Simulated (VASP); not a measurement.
# CsYbF3 (Pm-3m) in VASP: notebook

Runs on CsYbF3. Level: PBEsol. Tasks: single point.

Program: VASP 6.6.1. These are calculated values, not measurements. Logs are shortened: lines on timing, memory, paths and dates and some standing lists are left out, and cuts for length are marked.

## 1. The cell of the first run

The structure is cubic, space group Pm-3m (No. 221). Conventional cell: a = 4.509 Å, b = 4.509 Å, c = 4.509 Å, α = 90.00°, β = 90.00°, γ = 90.00°. Cs (site symmetry m-3m) has 12 F at 3.19 Å and 8 Yb at 3.90 Å within 4.2 Å. Within 3.0 Å of Yb (site symmetry m-3m) lie 6 F at 2.25 Å. F (site symmetry 4/mmm) has 2 Yb at 2.25 Å within 3.0 Å.

## 2. Single point, PBEsol

The input, INCAR:

```
SYSTEM = CsYbF3
PREC     = Accurate       ! precision mode
ENCUT    = 520            ! plane-wave cutoff, eV
EDIFF    = 1E-6           ! SCF threshold, eV
ISMEAR   = -1             ! smearing method
SIGMA    = 0.05           ! smearing width, eV
LREAL    = .FALSE.        ! projectors in reciprocal space
LASPH    = .TRUE.         ! aspherical terms in the spheres
NELM     = 60             ! most SCF steps
ALGO     = Normal         ! electronic algorithm
ISIF     = 2              ! what is computed and relaxed
LWAVE    = .FALSE.        ! write WAVECAR
LCHARG   = .FALSE.        ! write CHGCAR
GGA      = PS             ! functional
NBANDS   = 35             ! bands
```

The input, KPOINTS:

```
Automatic mesh
0
G
  4 4 4
  0 0 0
```

The input, POSCAR:

```
CsYbF3
1.0
    4.5087900000      0.0000000000      0.0000000000
    0.0000000000      4.5087900000      0.0000000000
    0.0000000000      0.0000000000      4.5087900000
Cs Yb F
1 1 3
Direct
    0.0000000000      0.0000000000      0.0000000000
    0.5000000000      0.5000000000      0.5000000000
    0.0000000000      0.5000000000      0.5000000000
    0.5000000000      0.5000000000      0.0000000000
    0.5000000000      0.0000000000      0.5000000000
```

Potentials or basis: VASP PAW PBE potentials, release 64 (Cs_sv, Yb, F).

Run with:

```
> cat potpaw_PBE.64/Cs_sv/POTCAR potpaw_PBE.64/Yb/POTCAR potpaw_PBE.64/F/POTCAR > POTCAR
> mpirun -np 1 vasp_std > vasp.out
```

OUTCAR:

```text
SYSTEM = CsYbF3
   PREC = Accurate
   ENCUT = 520
   EDIFF = 1E-6
   ISMEAR = -1
   LREAL = .FALSE.
   LASPH = .TRUE.
   NELM = 60
   ISIF = 2
   GGA = PS

 ion  position               nearest neighbor table
   1  0.000  0.000  0.000-
   2  0.500  0.500  0.500-   3 2.25   4 2.25   5 2.25   4 2.25   5 2.25   3 2.25
   3  0.000  0.500  0.500-   2 2.25   2 2.25
   4  0.500  0.500  0.000-   2 2.25   2 2.25
   5  0.500  0.000  0.500-   2 2.25   2 2.25

  LATTYP: Found a simple cubic cell.
 ALAT       =     4.5087900000

  Lattice vectors:

 A1 = (   4.5087900000,   0.0000000000,   0.0000000000)
 A2 = (   0.0000000000,   4.5087900000,   0.0000000000)
 A3 = (   0.0000000000,   0.0000000000,   4.5087900000)

Analysis of symmetry for initial positions (statically):
=====================================================================
 Subroutine PRICEL returns:
 Original cell was already a primitive cell.

 Routine SETGRP: Setting up the symmetry group for a
 simple cubic supercell.

 Subroutine GETGRP returns: Found 48 space group operations
 (whereof 48 operations were pure point group operations)
 out of a pool of 48 trial point group operations.

The static configuration has the point symmetry O_h .

Analysis of symmetry for dynamics (positions and initial velocities):
=====================================================================
 Subroutine PRICEL returns:
 Original cell was already a primitive cell.

 Routine SETGRP: Setting up the symmetry group for a
 simple cubic supercell.

 Subroutine GETGRP returns: Found 48 space group operations
 (whereof 48 operations were pure point group operations)
 out of a pool of 48 trial point group operations.

The dynamic configuration has the point symmetry O_h .

 Subroutine INISYM returns: Found 48 space group operations
 (whereof 48 operations are pure point group operations),
 and found     1 'primitive' translations

----------------------------------------------------------------------------------------

                                     Primitive cell

  volume of cell :      91.6600

  direct lattice vectors                    reciprocal lattice vectors
     4.508790000  0.000000000  0.000000000     0.221788994  0.000000000  0.000000000
     0.000000000  4.508790000  0.000000000     0.000000000  0.221788994  0.000000000
     0.000000000  0.000000000  4.508790000     0.000000000  0.000000000  0.221788994

  length of vectors
     4.508790000  4.508790000  4.508790000     0.221788994  0.221788994  0.221788994

  position of ions in fractional coordinates (direct lattice)
     0.000000000  0.000000000  0.000000000
     0.500000000  0.500000000  0.500000000
     0.000000000  0.500000000  0.500000000
     0.500000000  0.500000000  0.000000000
     0.500000000  0.000000000  0.500000000

  ion indices of the primitive-cell ions
   primitive index   ion index
                 1           1
                 2           2
                 3           3
                 4           4
                 5           5

----------------------------------------------------------------------------------------

 KPOINTS: Automatic mesh

Automatic generation of k-mesh.
 Grid dimensions read from file:
 generate k-points for:    4    4    4

 Generating k-lattice:

  Cartesian coordinates                     Fractional coordinates (reciprocal lattice)
     0.055447249  0.000000000  0.000000000     0.250000000  0.000000000  0.000000000
     0.000000000  0.055447249  0.000000000     0.000000000  0.250000000  0.000000000
     0.000000000  0.000000000  0.055447249     0.000000000  0.000000000  0.250000000

  Length of vectors
     0.055447249  0.055447249  0.055447249

  Shift w.r.t. Gamma in fractional coordinates (k-lattice)
     0.000000000  0.000000000  0.000000000

 Subroutine IBZKPT returns following result:
 ===========================================

 Found     10 irreducible k-points:

 Following reciprocal coordinates:
            Coordinates               Weight
  0.000000  0.000000  0.000000      1.000000
  0.250000  0.000000  0.000000      6.000000
  0.500000  0.000000  0.000000      3.000000
  0.250000  0.250000  0.000000     12.000000
  0.500000  0.250000  0.000000     12.000000
  0.500000  0.500000  0.000000      3.000000
  0.250000  0.250000  0.250000      8.000000
  0.500000  0.250000  0.250000     12.000000
  0.500000  0.500000  0.250000      6.000000
  0.500000  0.500000  0.500000      1.000000
   k-points           NKPTS =     10   k-points in BZ     NKDIM =     10   number of bands    NBANDS=     35
   number of dos      NEDOS =    301   number of ions     NIONS =      5
   total plane-waves  NPLWV =  46656
   dimension x,y,z NGX =    36 NGY =   36 NGZ =   36
   dimension x,y,z NGXF=    72 NGYF=   72 NGZF=   72
   ions per type =               1   1   3
   NGX,Y,Z   is equivalent  to a cutoff of  13.27, 13.27, 13.27 a.u.
   NGXF,Y,Z  is equivalent  to a cutoff of  26.55, 26.55, 26.55 a.u.
 SYSTEM =  CsYbF3
   PREC   = accura    normal or accurate (medium, high low for compatibility)
   ISTART =      0    job   : 0-new  1-cont  2-samecut
   ICHARG =      2    charge: 1-file 2-atom 10-const
   ISPIN  =      1    spin polarized calculation?
   LNONCOLLINEAR =      F non collinear calculations
   LSORBIT =      F    spin-orbit coupling
   LASPH  =      T    aspherical Exc in radial PAW
   ENCUT  =  520.0 eV  38.22 Ry    6.18 a.u.   8.38  8.38  8.38*2*pi/ulx,y,z
   NELM   =     60;   NELMIN=  2; NELMDL= -5     # of ELM steps
   EDIFF  = 0.1E-05   stopping-criterion for ELM
   LREAL  =      F    real-space projection
   EDIFFG = 0.1E-04   stopping-criterion for IOM
   NSW    =      0    number of steps for IOM
   IBRION =     -1    ionic relax: 0-MD 1-quasi-New 2-CG
   NFREE  =      0    steps in history (QN), initial steepest desc. (CG)
   ISIF   =      2    stress and relaxation
   ISYM   =      2    0-nonsym 1-usesym 2-fastsym
   POTIM  = 0.5000    time-step for ionic-motion
   TEBEG  =    0.0;   TEEND  =   0.0 temperature during run
   PSTRESS=    0.0 pullay stress
   NELECT =      54.0000    total number of electrons
   NUPDOWN=      -1.0000    fix difference up-down
   EMIN   =  10.00;   EMAX   =-10.00  energy-range for DOS
   EFERMI =   0.00;   METHOD = LEGACY
   ISMEAR =    -1;   SIGMA  =   0.05  broadening in eV -4-tet -1-fermi 0-gaus
   EFERMI_NEDOS =   21; number of points for ismear=-14 and -15
   IALGO  =     38    algorithm
   IMIX   =      4    mixing-type and parameters
     AMIX     =   0.40;   BMIX     =  1.00
     AMIX_MAG =   1.60;   BMIX_MAG =  1.00
  volume/ion in A,a.u.               =      18.33       123.71
  Fermi-wavevector in a.u.,A,eV,Ry     =   1.372396  2.593452 25.626172  1.883470
  Thomas-Fermi vector in A             =   2.498007
   LORBIT       =      0    0 simple, 1 ext, 2 COOP (PROOUT), +10 PAW based schemes
   GGA     = PS    functional components
   LHFCALC =     F    Hartree Fock is set to
   AEXX    =    0.0000 exact exchange contribution
   IVDW    =     0    specifies the selected vdW correction
   LEPSILON=     F    determine dielectric tensor
   LRPA    =     F    only Hartree local field effects (RPA)
 non-spin polarized calculation
  energy-cutoff  :      520.00
  volume of cell :       91.66
 maximum number of plane-waves:      2517
 NGX is ok and might be reduce to    36
   NGX = 17   NGY = 17   NGZ = 17

 number of electron      54.0000038 magnetization

 Free energy of the ion-electron system (eV)
  ---------------------------------------------------
  ext. energy  EPLUGINS =         0.00000000
  ---------------------------------------------------
  free energy    TOTEN  =       -27.24795029 eV

  energy without entropy =      -27.23360476  energy(sigma->0) =      -27.24077752

 E-fermi :   5.1976     XC(G=0):  -9.8759

 val. band max:        5.0092675866   @ k =   0.0000   0.0000   0.0000
 cond. band min:       5.3494530330   @ k =   0.2500   0.0000   0.0000
 fundamental gap:      0.3401854464
 Fermi energy:         5.1975889399

 k-point     1 :       0.0000    0.0000    0.0000
  band No.  band energies     occupation
      1     -47.0147      2.00000
      2     -21.5880      2.00000
      3     -21.3694      2.00000
      4     -21.3694      2.00000
      5     -19.7465      2.00000
      6     -19.7465      2.00000
[... 27 lines left out ...]
     34      10.8506      0.00000
     35      10.9199      0.00000

 k-point     2 :       0.2500    0.0000    0.0000
  band No.  band energies     occupation
      1     -47.0140      2.00000
      2     -21.8960      2.00000
      3     -21.4820      2.00000
      4     -21.3677      2.00000
      5     -19.7435      2.00000
      6     -19.7435      2.00000
[... 27 lines left out ...]
     34       9.8660      0.00000
     35       9.8808      0.00000

 k-point     3 :       0.5000    0.0000    0.0000
  band No.  band energies     occupation
      1     -47.0133      2.00000
      2     -22.1863      2.00000
      3     -21.4685      2.00000
      4     -21.3660      2.00000
      5     -19.7404      2.00000
      6     -19.7404      2.00000
[... 27 lines left out ...]
     34       8.7074      0.00000
     35       8.7082      0.00000
[... 191 lines left out ...]
 k-point     9 :       0.5000    0.5000    0.2500
  band No.  band energies     occupation
      1     -47.0113      2.00000
      2     -22.1608      2.00000
      3     -22.1608      2.00000
      4     -21.8572      2.00000
      5     -19.4658      2.00000
      6     -19.1031      2.00000
[... 27 lines left out ...]
     34       9.6582      0.00000
     35      10.7468      0.00000

 k-point    10 :       0.5000    0.5000    0.5000
  band No.  band energies     occupation
      1     -47.0106      2.00000
      2     -22.1575      2.00000
      3     -22.1575      2.00000
      4     -22.1575      2.00000
      5     -19.4502      2.00000
      6     -18.6044      2.00000
[... 27 lines left out ...]
     34      10.6296      0.00000
     35      10.7819      0.00000

------------------------ aborting loop because EDIFF is reached ----------------------------------------

  FORCE on cell =-STRESS in cart. coord.  units (eV):
  Direction    XX          YY          ZZ          XY          YZ          ZX
  --------------------------------------------------------------------------------------
  -------------------------------------------------------------------------------------
  Total        1.3504323      1.3504323      1.3504323      0.0000000      0.0000000     -0.0000000
  in kB       23.6049664     23.6049664     23.6049664      0.0000000      0.0000000     -0.0000000
  external PRESSURE =      23.6049664 kB  Pullay stress =       0.0000000 kB

 VOLUME and BASIS-vectors are now :
 -----------------------------------------------------------------------------
  energy-cutoff  :      520.00
  volume of cell :       91.66
      direct lattice vectors                 reciprocal lattice vectors
     4.508790000  0.000000000  0.000000000     0.221788994  0.000000000  0.000000000
     0.000000000  4.508790000  0.000000000     0.000000000  0.221788994  0.000000000
     0.000000000  0.000000000  4.508790000     0.000000000  0.000000000  0.221788994

 POSITION                                       TOTAL-FORCE (eV/Angst)
 -----------------------------------------------------------------------------------
      0.00000      0.00000      0.00000         0.000000      0.000000      0.000000
      2.25440      2.25440      2.25440         0.000000      0.000000      0.000000
      0.00000      2.25440      2.25440         0.000000      0.000000      0.000000
      2.25440      2.25440      0.00000         0.000000      0.000000      0.000000
      2.25440      0.00000      2.25440         0.000000      0.000000      0.000000
 -----------------------------------------------------------------------------------
    total drift:                                0.000000      0.000000      0.000000

  FREE ENERGIE OF THE ION-ELECTRON SYSTEM (eV)
  ---------------------------------------------------
  free  energy   TOTEN  =       -27.2479502855 eV

  energy  without entropy=      -27.2336047608  energy(sigma->0) =      -27.24077752
```

Wall time 69 s (1 thread of Intel Xeon 8481C, shared host); peak memory 0.23 GiB.

Results:

```yaml
Free_energy: -27.2480 eV
Pressure: 2.4 GPa
Band_gap_on_the_k_mesh: zero (filled and empty bands touch)
```

Caveat: the PAW data sets were made with another functional, which shifts forces and pressure a little; spin-orbit coupling is left out, which moves the levels of the heavy elements. With open d or f shells a metallic result of PBEsol can be an artefact of self-interaction; +U or a hybrid may open a gap.

## 3. Single point, PBEsol

The input, INCAR:

```
SYSTEM = CsYbF3
PREC = Accurate
ENCUT = 520
EDIFF = 1E-6
ISMEAR = -1
SIGMA = 0.05
LREAL = .FALSE.
LASPH = .TRUE.
NELM = 80
ALGO = Normal
ISIF = 2
LWAVE = .FALSE.
LCHARG = .FALSE.
GGA = PS
NBANDS = 35
```

The input, KPOINTS:

```
Automatic mesh
0
G
  6 6 6
  0 0 0
```

POSCAR is that of step 2.

Potentials or basis: VASP PAW PBE potentials, release 64 (Cs_sv, Yb, F).

Run with:

```
> cat potpaw_PBE.64/Cs_sv/POTCAR potpaw_PBE.64/Yb/POTCAR potpaw_PBE.64/F/POTCAR > POTCAR
> mpirun -np 1 vasp_std > vasp.out
```

Wall time 2.9 min (1 thread of Intel Xeon 8481C, shared host); peak memory 0.25 GiB.

It converged, with:

```
Free energy            : -27.2474 eV
Pressure               : 2.2 GPa
Band gap on the k mesh : zero (filled and empty bands touch)
```

Levels at points of the mesh, in eV from the Fermi level:
| k point | band 24 | band 25 | band 26 | band 27 | band 28 | band 29 | band 30 | band 31 |
| --- | --- | --- | --- | --- | --- | --- | --- | --- |
| (0.00, 0.00, 0.00) | -0.27 | -0.27 | -0.16 | -0.16 | -0.16 | 0.75 | 0.75 | 1.50 |
| (0.50, 0.00, 0.00) | -0.28 | -0.27 | -0.20 | -0.20 | 1.35 | 1.75 | 2.34 | 2.52 |
| (0.50, 0.50, 0.00) | -0.33 | -0.26 | -0.26 | -0.23 | 1.25 | 2.07 | 2.16 | 2.16 |
| (0.50, 0.50, 0.50) | -0.35 | -0.35 | -0.35 | -0.35 | 1.68 | 1.68 | 1.68 | 3.92 |

Caveat: the PAW data sets were made with another functional, which shifts forces and pressure a little; spin-orbit coupling is left out, which moves the levels of the heavy elements. With open d or f shells a metallic result of PBEsol can be an artefact of self-interaction; +U or a hybrid may open a gap.

The gap in the log of VASP goes by the Fermi energy; the results here count the filled bands.